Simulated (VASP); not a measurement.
CoSi4Ni: equation of state with PBE

CoSi4Ni:

```
CELL_PARAMETERS angstrom
1.88521 1.08843 6.16134
-1.88521 1.08843 6.16134
0.00000 -2.17685 6.16134
ATOMIC_POSITIONS crystal
Ni 0.50000 0.50000 0.50000
Co 0.00000 0.00000 0.00000
Si 0.62699 0.62699 0.62699
Si 0.12313 0.12313 0.12313
Si 0.87687 0.87687 0.87687
Si 0.37301 0.37301 0.37301
```

The cell comes from a database or a generator and needn't be the stable form of this composition.

```json
{"Program": "VASP 6.6.1", "Task": "equation of state", "Functional": "PBE", "Potentials or basis": "VASP PAW PBE potentials, release 64 (Ni, Co, Si)", "Cutoff": "520 eV", "k mesh": "8 × 8 × 8", "Occupations": "fermi-dirac, width 0.05 eV", "Spin": "collinear spin, ferromagnetic start", "Starting moments": "[1.0, 2.0, 0.0, 0.0, 0.0, 0.0] μB", "Further INCAR settings": "ALGO = Normal; EDIFF = 1e-07; NBANDS = 30"}
```

```json
{
 "Equilibrium volume": "12.99 Å³/atom",
 "Bulk modulus at fixed shape and positions": "165 GPa",
 "Pressure derivative of the bulk modulus": "5.0"
}
```

Energy against volume, from the lowest point:
| volume (Å³/atom) | energy (meV/atom) |
| --- | --- |
| 11.884 | 57.98 |
| 12.137 | 32.99 |
| 12.390 | 15.52 |
| 12.643 | 4.77 |
| 12.895 | 0.00 |
| 13.148 | 0.54 |
| 13.401 | 5.75 |

All runs of the series together: 51 min on 1 thread of Intel(R) Xeon(R) 6975P-C (Granite Rapids), with other jobs on the host.

Caveat: the cell was scaled at fixed shape and fractional positions, which overstates the stiffness of a crystal with free parameters, most of all of layers and chains.
